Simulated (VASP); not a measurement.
# Ba2YOsO6 in VASP: single point with PBEsol

Aim: the single point of Ba2YOsO6 with PBEsol.

All numbers are computed with VASP 6.6.1; they aren't measurements. Logs are shortened: lines on timing, memory, paths and dates and some standing lists are left out, and cuts for length are marked.

### Step 1. The cell of the first run

The typed cell holds 10 atoms: a = 5.987 Å, b = 5.987 Å, c = 5.987 Å, α = 60.00°, β = 60.00°, γ = 60.00°.

### Step 2. Single point, PBEsol

INCAR reads:

```
SYSTEM = Ba2YOsO6
  PREC = Accurate
  ENCUT = 600
  EDIFF = 1E-6
  ISMEAR = -1
  SIGMA = 0.1
  LREAL = .False.
  LASPH = .True.
  NELM = 120
  ALGO = Normal
  ISIF = 2
  LWAVE = .False.
  LCHARG = .False.
  GGA = PS
  NBANDS = 48
  GGA_COMPAT = .False.
```

KPOINTS reads:

```
regular mesh
0
Gamma
  4 4 4
  0 0 0
```

POSCAR reads:

```
Ba2YOsO6
1.0
    0.0000000000      4.2336900000      4.2336900000
    4.2336900000      0.0000000000      4.2336900000
    4.2336900000      4.2336900000      0.0000000000
Ba Y Os O
2 1 1 6
Direct
    0.7487476380      0.7459610794      0.7522782022
    0.2487647981      0.2459736771      0.2522673490
    0.4987586212      0.4959540258      0.5022789236
   -0.0012391399     -0.0040519405      0.0022799066
    0.7652947156      0.7625652772      0.2358360159
    0.2322429934      0.7625529277      0.2356467187
    0.7654291137      0.2294502547      0.2356257144
    0.2322267201      0.2293316806      0.7687171453
    0.7652742815      0.2293393885      0.7689131076
    0.2320913707      0.7624399535      0.7689312223
```

Potentials or basis: VASP PAW PBE potentials, release 64 (Ba_sv, Y_sv, Os, O).

Started as:

```bash
$ cat potpaw_PBE.64/Ba_sv/POTCAR potpaw_PBE.64/Y_sv/POTCAR potpaw_PBE.64/Os/POTCAR potpaw_PBE.64/O/POTCAR > POTCAR
$ mpirun -np 1 vasp_std > vasp.out
```

OUTCAR:

```text
SYSTEM = Ba2YOsO6
   PREC = Accurate
   ENCUT = 600
   EDIFF = 1E-6
   ISMEAR = -1
   LREAL = .False.
   LASPH = .True.
   NELM = 120
   ISIF = 2
   GGA = PS

 ion  position               nearest neighbor table
   1  0.749  0.746  0.752-   5 3.00  10 3.00   7 3.00   6 3.00   8 3.00   9 3.00   9 3.00   8 3.00
                             6 3.00   7 3.00  10 3.00   5 3.00   4 3.67   3 3.67   3 3.67   4 3.67
   2  0.249  0.246  0.252-   8 3.00  10 3.00   7 3.00   9 3.00   5 3.00   6 3.00   6 3.00   5 3.00
                             9 3.00   7 3.00  10 3.00   8 3.00   4 3.67   3 3.67   3 3.67   4 3.67
   3  0.499  0.496  0.502-  10 2.26   5 2.26   6 2.26   9 2.26   8 2.26   7 2.26   2 3.67   2 3.67
                             1 3.67   1 3.67   1 3.67   2 3.67   1 3.67   2 3.67
   4  0.999  0.996  0.002-   7 1.98   6 1.98   5 1.98   8 1.98   9 1.98  10 1.98   2 3.67   1 3.67
                             2 3.67   1 3.67   1 3.67   2 3.67   1 3.67   2 3.67
   5  0.765  0.763  0.236-   4 1.98   3 2.26   1 3.00   2 3.00   2 3.00   1 3.00
   6  0.232  0.763  0.236-   4 1.98   3 2.26   1 3.00   2 3.00   2 3.00   1 3.00
   7  0.765  0.229  0.236-   4 1.98   3 2.26   2 3.00   1 3.00   1 3.00   2 3.00
   8  0.232  0.229  0.769-   4 1.98   3 2.26   2 3.00   1 3.00   1 3.00   2 3.00
   9  0.765  0.229  0.769-   4 1.98   3 2.26   2 3.00   1 3.00   1 3.00   2 3.00
  10  0.232  0.762  0.769-   4 1.98   3 2.26   2 3.00   1 3.00   1 3.00   2 3.00

  LATTYP: Found a face centered cubic cell.
 ALAT       =     8.4673800000

  Lattice vectors:

 A1 = (   0.0000000000,   4.2336900000,   4.2336900000)
 A2 = (   4.2336900000,   0.0000000000,   4.2336900000)
 A3 = (   4.2336900000,   4.2336900000,   0.0000000000)

Analysis of symmetry for initial positions (statically):
=====================================================================
 Subroutine PRICEL returns:
 Original cell was already a primitive cell.

 Routine SETGRP: Setting up the symmetry group for a
 face centered cubic supercell.

 Subroutine GETGRP returns: Found  1 space group operations
 (whereof  1 operations were pure point group operations)
 out of a pool of 48 trial point group operations.

The static configuration has the point symmetry C_1 .

Analysis of symmetry for dynamics (positions and initial velocities):
=====================================================================
 Subroutine PRICEL returns:
 Original cell was already a primitive cell.

 Routine SETGRP: Setting up the symmetry group for a
 face centered cubic supercell.

 Subroutine GETGRP returns: Found  1 space group operations
 (whereof  1 operations were pure point group operations)
 out of a pool of 48 trial point group operations.

The dynamic configuration has the point symmetry C_1 .

 Subroutine INISYM returns: Found  1 space group operations
 (whereof  1 operations are pure point group operations),
 and found     1 'primitive' translations

----------------------------------------------------------------------------------------

                                     Primitive cell

  volume of cell :     151.7704

  direct lattice vectors                    reciprocal lattice vectors
     0.000000000  4.233690000  4.233690000    -0.118100286  0.118100286  0.118100286
     4.233690000  0.000000000  4.233690000     0.118100286 -0.118100286  0.118100286
     4.233690000  4.233690000  0.000000000     0.118100286  0.118100286 -0.118100286

  length of vectors
     5.987341817  5.987341817  5.987341817     0.204555696  0.204555696  0.204555696

  position of ions in fractional coordinates (direct lattice)
     0.748747638  0.745961079  0.752278202
     0.248764798  0.245973677  0.252267349
     0.498758621  0.495954026  0.502278924
     0.998760860  0.995948060  0.002279907
     0.765294716  0.762565277  0.235836016
     0.232242993  0.762552928  0.235646719
     0.765429114  0.229450255  0.235625714
     0.232226720  0.229331681  0.768717145
     0.765274281  0.229339389  0.768913108
     0.232091371  0.762439953  0.768931222

  ion indices of the primitive-cell ions
   primitive index   ion index
                 1           1
                 2           2
                 3           3
                 4           4
                 5           5
                 6           6
                 7           7
                 8           8
                 9           9
                10          10

----------------------------------------------------------------------------------------

 KPOINTS: regular mesh

Automatic generation of k-mesh.
 Grid dimensions read from file:
 generate k-points for:    4    4    4

 Generating k-lattice:

  Cartesian coordinates                     Fractional coordinates (reciprocal lattice)
    -0.029525072  0.029525072  0.029525072     0.250000000  0.000000000  0.000000000
     0.029525072 -0.029525072  0.029525072     0.000000000  0.250000000  0.000000000
     0.029525072  0.029525072 -0.029525072     0.000000000  0.000000000  0.250000000

  Length of vectors
     0.051138924  0.051138924  0.051138924

  Shift w.r.t. Gamma in fractional coordinates (k-lattice)
     0.000000000  0.000000000  0.000000000

 Subroutine IBZKPT returns following result:
 ===========================================

 Found     36 irreducible k-points:

 Following reciprocal coordinates:
            Coordinates               Weight
  0.000000  0.000000  0.000000      1.000000
  0.250000  0.000000  0.000000      2.000000
  0.000000  0.250000  0.000000      2.000000
  0.000000  0.000000  0.250000      2.000000
  0.250000  0.250000  0.250000      2.000000
  0.500000  0.000000  0.000000      1.000000
[... 16 lines left out ...]
  0.250000  0.500000  0.500000      2.000000
  0.500000  0.000000  0.250000      2.000000
 [... further k-points ...]
   k-points           NKPTS =     36   k-points in BZ     NKDIM =     36   number of bands    NBANDS=     48
   number of dos      NEDOS =    301   number of ions     NIONS =     10
   total plane-waves  NPLWV = 110592
   dimension x,y,z NGX =    48 NGY =   48 NGZ =   48
   dimension x,y,z NGXF=    96 NGYF=   96 NGZF=   96
   ions per type =               2   1   1   6
   NGX,Y,Z   is equivalent  to a cutoff of  13.33, 13.33, 13.33 a.u.
   NGXF,Y,Z  is equivalent  to a cutoff of  26.66, 26.66, 26.66 a.u.
 SYSTEM =  Ba2YOsO6
   PREC   = accura    normal or accurate (medium, high low for compatibility)
   ISTART =      0    job   : 0-new  1-cont  2-samecut
   ICHARG =      2    charge: 1-file 2-atom 10-const
   ISPIN  =      1    spin polarized calculation?
   LNONCOLLINEAR =      F non collinear calculations
   LSORBIT =      F    spin-orbit coupling
   LASPH  =      T    aspherical Exc in radial PAW
   ENCUT  =  600.0 eV  44.10 Ry    6.64 a.u.  11.96 11.96 11.96*2*pi/ulx,y,z
   NELM   =    120;   NELMIN=  2; NELMDL= -5     # of ELM steps
   EDIFF  = 0.1E-05   stopping-criterion for ELM
   LREAL  =      F    real-space projection
   EDIFFG = 0.1E-04   stopping-criterion for IOM
   NSW    =      0    number of steps for IOM
   IBRION =     -1    ionic relax: 0-MD 1-quasi-New 2-CG
   NFREE  =      0    steps in history (QN), initial steepest desc. (CG)
   ISIF   =      2    stress and relaxation
   ISYM   =      2    0-nonsym 1-usesym 2-fastsym
   POTIM  = 0.5000    time-step for ionic-motion
   TEBEG  =    0.0;   TEEND  =   0.0 temperature during run
   PSTRESS=    0.0 pullay stress
   NELECT =      75.0000    total number of electrons
   NUPDOWN=      -1.0000    fix difference up-down
   EMIN   =  10.00;   EMAX   =-10.00  energy-range for DOS
   EFERMI =   0.00;   METHOD = LEGACY
   ISMEAR =    -1;   SIGMA  =   0.10  broadening in eV -4-tet -1-fermi 0-gaus
   EFERMI_NEDOS =   21; number of points for ismear=-14 and -15
   IALGO  =     38    algorithm
   IMIX   =      4    mixing-type and parameters
     AMIX     =   0.40;   BMIX     =  1.00
     AMIX_MAG =   1.60;   BMIX_MAG =  1.00
  volume/ion in A,a.u.               =      15.18       102.42
  Fermi-wavevector in a.u.,A,eV,Ry     =   1.294294  2.445861 22.792431  1.675196
  Thomas-Fermi vector in A             =   2.425886
   LORBIT       =      0    0 simple, 1 ext, 2 COOP (PROOUT), +10 PAW based schemes
   GGA     = PS    functional components
   LHFCALC =     F    Hartree Fock is set to
   AEXX    =    0.0000 exact exchange contribution
   IVDW    =     0    specifies the selected vdW correction
   LEPSILON=     F    determine dielectric tensor
   LRPA    =     F    only Hartree local field effects (RPA)
 non-spin polarized calculation
  energy-cutoff  :      600.00
  volume of cell :      151.77
 maximum number of plane-waves:      5092
   NGX = 23   NGY = 23   NGZ = 23

 number of electron      75.0000000 magnetization

 Free energy of the ion-electron system (eV)
  ---------------------------------------------------
  ext. energy  EPLUGINS =         0.00000000
  ---------------------------------------------------
  free energy    TOTEN  =       -79.65911839 eV

  energy without entropy =      -79.44096832  energy(sigma->0) =      -79.55004335

 E-fermi :   4.0447     XC(G=0): -10.8659

 val. band max:        3.9797914155   @ k =   0.5000   0.5000   0.5000
 cond. band min:       4.0619408595   @ k =   0.2500   0.2500   0.5000
 fundamental gap:      0.0821494440
 Fermi energy:         4.0447275554

 k-point     1 :       0.0000    0.0000    0.0000
  band No.  band energies     occupation
      1     -37.4480      2.00000
      2     -23.2066      2.00000
      3     -23.0905      2.00000
      4     -17.9323      2.00000
      5     -17.9323      2.00000
      6     -17.9323      2.00000
[... 40 lines left out ...]
     47       8.1273      0.00000
     48       8.1274      0.00000
[... 1171 lines left out ...]
     47       9.0710      0.00000
     48       9.3707      0.00000

 [... further k-points ...]

------------------------ aborting loop because EDIFF is reached ----------------------------------------

  FORCE on cell =-STRESS in cart. coord.  units (eV):
  Direction    XX          YY          ZZ          XY          YZ          ZX
  --------------------------------------------------------------------------------------
  -------------------------------------------------------------------------------------
  Total       -6.3028797     -6.3039373     -6.3030732      0.0006042      0.0002337     -0.0001400
  in kB      -66.5368807    -66.5480461    -66.5389239      0.0063781      0.0024668     -0.0014781
  external PRESSURE =     -66.5412836 kB  Pullay stress =       0.0000000 kB

 VOLUME and BASIS-vectors are now :
 -----------------------------------------------------------------------------
  energy-cutoff  :      600.00
  volume of cell :      151.77
      direct lattice vectors                 reciprocal lattice vectors
     0.000000000  4.233690000  4.233690000    -0.118100286  0.118100286  0.118100286
     4.233690000  0.000000000  4.233690000     0.118100286 -0.118100286  0.118100286
     4.233690000  4.233690000  0.000000000     0.118100286  0.118100286 -0.118100286

 POSITION                                       TOTAL-FORCE (eV/Angst)
 -----------------------------------------------------------------------------------
      6.34308      6.35488      6.32813        -0.000150      0.000159      0.000211
      2.10940      2.12121      2.09457        -0.000134      0.000044     -0.000234
      4.22621      4.23808      4.21130        -0.000326     -0.000108      0.000043
      4.22619      4.23810      8.44498        -0.000633     -0.000765      0.000074
      4.22692      4.23848      6.46849        -0.000395     -0.000113     -0.220679
      4.22607      1.98090      4.21166         0.000198      0.220859     -0.000180
      1.96899      4.23816      4.21201         0.220804      0.000095     -0.000269
      4.22543      4.23769      1.95410         0.000596      0.000273      0.220492
      4.22629      6.49527      4.21089        -0.000073     -0.220444      0.000254
      6.48335      4.23802      4.21054        -0.219887     -0.000001      0.000288
 -----------------------------------------------------------------------------------
    total drift:                                0.000332     -0.000100     -0.000919

  FREE ENERGIE OF THE ION-ELECTRON SYSTEM (eV)
  ---------------------------------------------------
  free  energy   TOTEN  =       -79.6591183890 eV

  energy  without entropy=      -79.4409683162  energy(sigma->0) =      -79.55004335
```

It took 11 min on 1 thread of Intel Xeon 8259CL, shared host; peak memory 0.56 GiB.

Results:

```
Free energy            : -79.6591 eV
Pressure               : -6.7 GPa
Largest force          : 0.221 eV/Å
Band gap on the k mesh : zero (an odd number of electrons rules out a gap without spin polarisation)
```

Forces on the atoms (eV/Å):
```
Ba   0.000  0.000  0.000
Ba   0.000  0.000  0.000
Y    0.000  0.000  0.000
Os  -0.001 -0.001  0.000
O    0.000  0.000 -0.221
O    0.000  0.221  0.000
O    0.221  0.000  0.000
O    0.001  0.000  0.220
O    0.000 -0.220  0.000
O   -0.220  0.000  0.000
```

Caveat: the cell stands under tension; the PAW data sets were made with another functional, which shifts forces and pressure a little; spin-orbit coupling is left out, which moves the levels of the heavy elements; an odd number of electrons without spin polarisation forces a metal; a magnetic or distorted state may lie lower.

The gap in the log of VASP goes by the Fermi energy; the results here count the filled bands.